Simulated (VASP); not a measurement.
# FeCO3 (R-3c) in VASP: single point with r2SCAN

Aim: the single point of FeCO3 with r2SCAN.

All numbers are computed with VASP 6.6.1; they aren't measurements. Logs are shortened: lines on timing, memory, paths and dates and some standing lists are left out, and cuts for length are marked.

## Step 1: The cell of the first run

Symmetry: R-3c, No. 167, trigonal system. Conventional cell: a = 4.426 Å, b = 4.426 Å, c = 12.911 Å, α = 90.00°, β = 90.00°, γ = 120.00°. Fe (site symmetry -3) has 6 O at 1.91 Å within 2.5 Å. C (site symmetry 32) has 3 O at 1.28 Å within 1.7 Å. Within 1.7 Å of O (site symmetry 2) lie 1 C at 1.28 Å.

## Step 2: Single point, r2SCAN

POSCAR

```
FeCO3
1.0
    2.2128775700      1.2776010900      4.3038061700
   -2.2128775700      1.2776010900      4.3038061700
    0.0000000000     -2.5552123100      4.3038061700
Fe C O
2 2 6
Direct
    0.0000000000      0.0000000000      0.0000000000
    0.5000000000      0.5000000000      0.5000000000
    0.2500000000      0.2500000000      0.2500000000
    0.7500000000      0.7500000000      0.7500000000
    0.5385000000      0.9615000000      0.2500000000
    0.2500000000      0.5385000000      0.9615000000
    0.9615000000      0.2500000000      0.5385000000
    0.4615000000      0.0385000000      0.7500000000
    0.7500000000      0.4615000000      0.0385000000
    0.0385000000      0.7500000000      0.4615000000
```

INCAR.step1

```
SYSTEM = FeCO3
PREC = Accurate
ENCUT = 520
ISMEAR = -1
SIGMA = 0.0727
LREAL = .FALSE.
LASPH = .TRUE.
NELM = 80
NBANDS = 41
GGA = PE
ALGO = Normal
EDIFF = 1E-4
LWAVE = .TRUE.
LCHARG = .FALSE.
```

INCAR.step2

```
SYSTEM = FeCO3
PREC = Accurate
ENCUT = 520
EDIFF = 1E-6
ISMEAR = -1
SIGMA = 0.0727
LREAL = .FALSE.
LASPH = .TRUE.
NELM = 80
ALGO = Normal
ISIF = 2
LWAVE = .FALSE.
LCHARG = .FALSE.
METAGGA = R2SCAN
LMIXTAU = .TRUE.
NBANDS = 41
ISTART = 1
```

KPOINTS

```
regular mesh
0
G
  7 7 7
  0 0 0
```

Potentials or basis: VASP PAW PBE potentials, release 64 (Fe, C, O).

Command:

```sh
$ cat potpaw_PBE.64/Fe/POTCAR potpaw_PBE.64/C/POTCAR potpaw_PBE.64/O/POTCAR > POTCAR
$ cp INCAR.step1 INCAR
$ mpirun -np 1 vasp_std > vasp.out
$ cp INCAR.step2 INCAR
$ mpirun -np 1 vasp_std > vasp.out
```

OUTCAR:

```text
SYSTEM = FeCO3
   PREC = Accurate
   ENCUT = 520
   EDIFF = 1E-6
   ISMEAR = -1
   LREAL = .FALSE.
   LASPH = .TRUE.
   NELM = 80
   ISIF = 2
   METAGGA = R2SCAN
   ISTART = 1

 ion  position               nearest neighbor table
   1  0.000  0.000  0.000-   5 1.91   8 1.91   7 1.91  10 1.91   9 1.91   6 1.91
   2  0.500  0.500  0.500-   5 1.91   8 1.91   6 1.91   9 1.91   7 1.91  10 1.91
   3  0.250  0.250  0.250-   6 1.28   7 1.28   5 1.28
   4  0.750  0.750  0.750-   9 1.28  10 1.28   8 1.28
   5  0.538  0.962  0.250-   3 1.28   2 1.91   1 1.91
   6  0.250  0.538  0.962-   3 1.28   2 1.91   1 1.91
   7  0.962  0.250  0.538-   3 1.28   1 1.91   2 1.91
   8  0.462  0.038  0.750-   4 1.28   2 1.91   1 1.91
   9  0.750  0.462  0.038-   4 1.28   2 1.91   1 1.91
  10  0.038  0.750  0.462-   4 1.28   1 1.91   2 1.91

  LATTYP: Found a trigonal (rhomboedric) cell.
 ALAT       =     5.0051812389
 COS(alpha) =     0.6090644608

  Lattice vectors:

 A1 = (   2.2128775700,   1.2776010900,   4.3038061700)
 A2 = (  -2.2128775700,   1.2776010900,   4.3038061700)
 A3 = (   0.0000000000,  -2.5552123100,   4.3038061700)

Analysis of symmetry for initial positions (statically):
=====================================================================
 Subroutine PRICEL returns:
 Original cell was already a primitive cell.

 Routine SETGRP: Setting up the symmetry group for a
 trigonal (rhombohedral) supercell.

 Subroutine GETGRP returns: Found 12 space group operations
 (whereof  6 operations were pure point group operations)
 out of a pool of 12 trial point group operations.

The static configuration has the point symmetry S_6 .
 The point group associated with its full space group is D_3d.

Analysis of symmetry for dynamics (positions and initial velocities):
=====================================================================
 Subroutine PRICEL returns:
 Original cell was already a primitive cell.

 Routine SETGRP: Setting up the symmetry group for a
 trigonal (rhombohedral) supercell.

 Subroutine GETGRP returns: Found 12 space group operations
 (whereof  6 operations were pure point group operations)
 out of a pool of 12 trial point group operations.

The dynamic configuration has the point symmetry S_6 .
 The point group associated with its full space group is D_3d.

 Subroutine INISYM returns: Found 12 space group operations
 (whereof  6 operations are pure point group operations),
 and found     1 'primitive' translations

----------------------------------------------------------------------------------------

                                     Primitive cell

  volume of cell :      73.0059

  direct lattice vectors                    reciprocal lattice vectors
     2.212877570  1.277601090  4.303806170     0.225950141  0.130452477  0.077450926
    -2.212877570  1.277601090  4.303806170    -0.225950141  0.130452477  0.077450926
     0.000000000 -2.555212310  4.303806170     0.000000000 -0.260904953  0.077450619

  length of vectors
     5.005181239  5.005181239  5.005183063     0.272157971  0.272157971  0.272158029

  position of ions in fractional coordinates (direct lattice)
     0.000000000  0.000000000  0.000000000
     0.500000000  0.500000000  0.500000000
     0.250000000  0.250000000  0.250000000
     0.750000000  0.750000000  0.750000000
     0.538500000  0.961500000  0.250000000
     0.250000000  0.538500000  0.961500000
     0.961500000  0.250000000  0.538500000
     0.461500000  0.038500000  0.750000000
     0.750000000  0.461500000  0.038500000
     0.038500000  0.750000000  0.461500000

  ion indices of the primitive-cell ions
   primitive index   ion index
                 1           1
                 2           2
                 3           3
                 4           4
                 5           5
                 6           6
                 7           7
                 8           8
                 9           9
                10          10

----------------------------------------------------------------------------------------

 KPOINTS: regular mesh

Automatic generation of k-mesh.
 Grid dimensions read from file:
 generate k-points for:    7    7    7

 Generating k-lattice:

  Cartesian coordinates                     Fractional coordinates (reciprocal lattice)
     0.032278592  0.018636068  0.011064418     0.142857143  0.000000000  0.000000000
    -0.032278592  0.018636068  0.011064418     0.000000000  0.142857143  0.000000000
     0.000000000 -0.037272136  0.011064374     0.000000000  0.000000000  0.142857143

  Length of vectors
     0.038879710  0.038879710  0.038879718

  Shift w.r.t. Gamma in fractional coordinates (k-lattice)
     0.000000000  0.000000000  0.000000000

 Subroutine IBZKPT returns following result:
 ===========================================

 Found     44 irreducible k-points:

 Following reciprocal coordinates:
            Coordinates               Weight
  0.000000  0.000000  0.000000      1.000000
  0.142857  0.000000 -0.000000      6.000000
  0.285714  0.000000  0.000000      6.000000
  0.428571  0.000000 -0.000000      6.000000
  0.142857  0.142857 -0.000000      6.000000
  0.285714  0.142857 -0.000000     12.000000
[... 16 lines left out ...]
  0.285714  0.285714  0.142857      6.000000
  0.428571  0.285714  0.142857     12.000000
 [... further k-points ...]
   k-points           NKPTS =     44   k-points in BZ     NKDIM =     44   number of bands    NBANDS=     41
   number of dos      NEDOS =    301   number of ions     NIONS =     10
   total plane-waves  NPLWV =  64000
   dimension x,y,z NGX =    40 NGY =   40 NGZ =   40
   dimension x,y,z NGXF=    80 NGYF=   80 NGZF=   80
   ions per type =               2   2   6
   NGX,Y,Z   is equivalent  to a cutoff of  13.29, 13.29, 13.29 a.u.
   NGXF,Y,Z  is equivalent  to a cutoff of  26.57, 26.57, 26.57 a.u.
 SYSTEM =  FeCO3
   PREC   = accura    normal or accurate (medium, high low for compatibility)
   ISTART =      1    job   : 0-new  1-cont  2-samecut
   ICHARG =      0    charge: 1-file 2-atom 10-const
   ISPIN  =      1    spin polarized calculation?
   LNONCOLLINEAR =      F non collinear calculations
   LSORBIT =      F    spin-orbit coupling
   LASPH  =      T    aspherical Exc in radial PAW
   ENCUT  =  520.0 eV  38.22 Ry    6.18 a.u.   9.31  9.31  9.31*2*pi/ulx,y,z
   NELM   =     80;   NELMIN=  2; NELMDL=  0     # of ELM steps
   EDIFF  = 0.1E-05   stopping-criterion for ELM
   LREAL  =      F    real-space projection
   EDIFFG = 0.1E-04   stopping-criterion for IOM
   NSW    =      0    number of steps for IOM
   IBRION =     -1    ionic relax: 0-MD 1-quasi-New 2-CG
   NFREE  =      0    steps in history (QN), initial steepest desc. (CG)
   ISIF   =      2    stress and relaxation
   ISYM   =      2    0-nonsym 1-usesym 2-fastsym
   POTIM  = 0.5000    time-step for ionic-motion
   TEBEG  =    0.0;   TEEND  =   0.0 temperature during run
   PSTRESS=    0.0 pullay stress
   NELECT =      60.0000    total number of electrons
   NUPDOWN=      -1.0000    fix difference up-down
   EMIN   =  10.00;   EMAX   =-10.00  energy-range for DOS
   EFERMI =   0.00;   METHOD = LEGACY
   ISMEAR =    -1;   SIGMA  =   0.07  broadening in eV -4-tet -1-fermi 0-gaus
   EFERMI_NEDOS =   21; number of points for ismear=-14 and -15
   IALGO  =     38    algorithm
   IMIX   =      4    mixing-type and parameters
     AMIX     =   0.40;   BMIX     =  1.00
     AMIX_MAG =   1.60;   BMIX_MAG =  1.00
  volume/ion in A,a.u.               =       7.30        49.27
  Fermi-wavevector in a.u.,A,eV,Ry     =   1.533461  2.897821 31.994125  2.351502
  Thomas-Fermi vector in A             =   2.640525
   LORBIT       =      0    0 simple, 1 ext, 2 COOP (PROOUT), +10 PAW based schemes
   METAGGA = R2SCAN    functional components
   LHFCALC =     F    Hartree Fock is set to
   AEXX    =    0.0000 exact exchange contribution
   IVDW    =     0    specifies the selected vdW correction
   LEPSILON=     F    determine dielectric tensor
   LRPA    =     F    only Hartree local field effects (RPA)
 non-spin polarized calculation
  energy-cutoff  :      520.00
  volume of cell :       73.01
 maximum number of plane-waves:      1980
 NGX is ok and might be reduce to    40
   NGX = 19   NGY = 19   NGZ = 19

 number of electron      59.9999990 magnetization

 Free energy of the ion-electron system (eV)
  ---------------------------------------------------
  ext. energy  EPLUGINS =         0.00000000
  ---------------------------------------------------
  free energy    TOTEN  =       -95.65473085 eV

  energy without entropy =      -95.65470334  energy(sigma->0) =      -95.65471709

 E-fermi :   7.8930     XC(G=0): -13.4469

 val. band max:        7.1115370013   @ k =  -0.2857  -0.4286   0.1429
 cond. band min:       8.5426178137   @ k =  -0.1429   0.1429   0.1429
 fundamental gap:      1.4310808124
 Fermi energy:         7.8930386770

 k-point     1 :       0.0000    0.0000    0.0000
  band No.  band energies     occupation
      1     -20.4854      2.00000
      2     -19.1466      2.00000
      3     -16.6315      2.00000
      4     -16.6315      2.00000
      5     -16.0860      2.00000
      6     -16.0860      2.00000
[... 33 lines left out ...]
     40      19.5920      0.00000
     41      19.5920      0.00000

 k-point     2 :       0.1429    0.0000   -0.0000
  band No.  band energies     occupation
      1     -20.3991      2.00000
      2     -19.1959      2.00000
      3     -16.6270      2.00000
      4     -16.6167      2.00000
      5     -16.1741      2.00000
      6     -16.1410      2.00000
[... 957 lines left out ...]
     40      18.5428      0.00000
     41      19.7423      0.00000

 k-point    24 :       0.4286    0.2857    0.1429
  band No.  band energies     occupation
      1     -20.0695      2.00000
      2     -19.4478      2.00000
      3     -16.6974      2.00000
      4     -16.5202      2.00000
      5     -16.4345      2.00000
      6     -16.1889      2.00000
[... 33 lines left out ...]
     40      18.1805      0.00000
     41      18.9509      0.00000

 [... further k-points ...]

------------------------ aborting loop because EDIFF is reached ----------------------------------------

  FORCE on cell =-STRESS in cart. coord.  units (eV):
  Direction    XX          YY          ZZ          XY          YZ          ZX
  --------------------------------------------------------------------------------------
  -------------------------------------------------------------------------------------
  Total       12.6515151     12.6514954     13.3855451      0.0000000     -0.0000105      0.0000000
  in kB      277.6485164    277.6480843    293.7574446      0.0000000     -0.0002305      0.0000000
  external PRESSURE =     283.0180151 kB  Pullay stress =       0.0000000 kB

 VOLUME and BASIS-vectors are now :
 -----------------------------------------------------------------------------
  energy-cutoff  :      520.00
  volume of cell :       73.01
      direct lattice vectors                 reciprocal lattice vectors
     2.212877570  1.277601090  4.303806170     0.225950141  0.130452477  0.077450926
    -2.212877570  1.277601090  4.303806170    -0.225950141  0.130452477  0.077450926
     0.000000000 -2.555212310  4.303806170     0.000000000 -0.260904953  0.077450619

 POSITION                                       TOTAL-FORCE (eV/Angst)
 -----------------------------------------------------------------------------------
      0.00000      0.00000      0.00000         0.000000     -0.000000      0.000000
      0.00000     -0.00001      6.45571         0.000000      0.000000      0.000000
      0.00000     -0.00000      3.22785         0.000000      0.000000      0.000000
      0.00000     -0.00001      9.68356         0.000000     -0.000000      0.000000
     -0.93605      1.27760      7.53166         0.151422     -0.000000      0.000000
     -0.63842     -1.44945      7.53166        -0.075711      0.131135      0.000000
      1.57446      0.17183      7.53166        -0.075711     -0.131135      0.000000
      0.93605     -1.27761      5.37976        -0.151422      0.000000     -0.000000
      0.63842      1.44944      5.37976         0.075711     -0.131135      0.000000
     -1.57446     -0.17184      5.37976         0.075711      0.131135      0.000000
 -----------------------------------------------------------------------------------
    total drift:                               -0.000000     -0.000000      0.000000

  FREE ENERGIE OF THE ION-ELECTRON SYSTEM (eV)
  ---------------------------------------------------
  free  energy   TOTEN  =       -95.6547308501 eV

  energy  without entropy=      -95.6547033394  energy(sigma->0) =      -95.65471709
```

It took 16 min on 1 thread of AMD EPYC 7R43 (Zen 3), shared host; peak memory 0.29 GiB.

Results:

| Property | Result |
| --- | --- |
| Free energy | -95.6547 eV |
| Pressure | 28.3 GPa |
| Largest force | 0.151 eV/Å |
| Band gap on the k mesh | 1.43 eV (least direct gap 1.56 eV) |

Forces on the atoms (eV/Å):
```
Fe   0.000  0.000  0.000
Fe   0.000  0.000  0.000
C    0.000  0.000  0.000
C    0.000  0.000  0.000
O    0.151  0.000  0.000
O   -0.076  0.131  0.000
O   -0.076 -0.131  0.000
O   -0.151  0.000  0.000
O    0.076 -0.131  0.000
O    0.076  0.131  0.000
```

Caveat: the cell stands under pressure; the PAW data sets were made with another functional, which shifts forces and pressure a little.
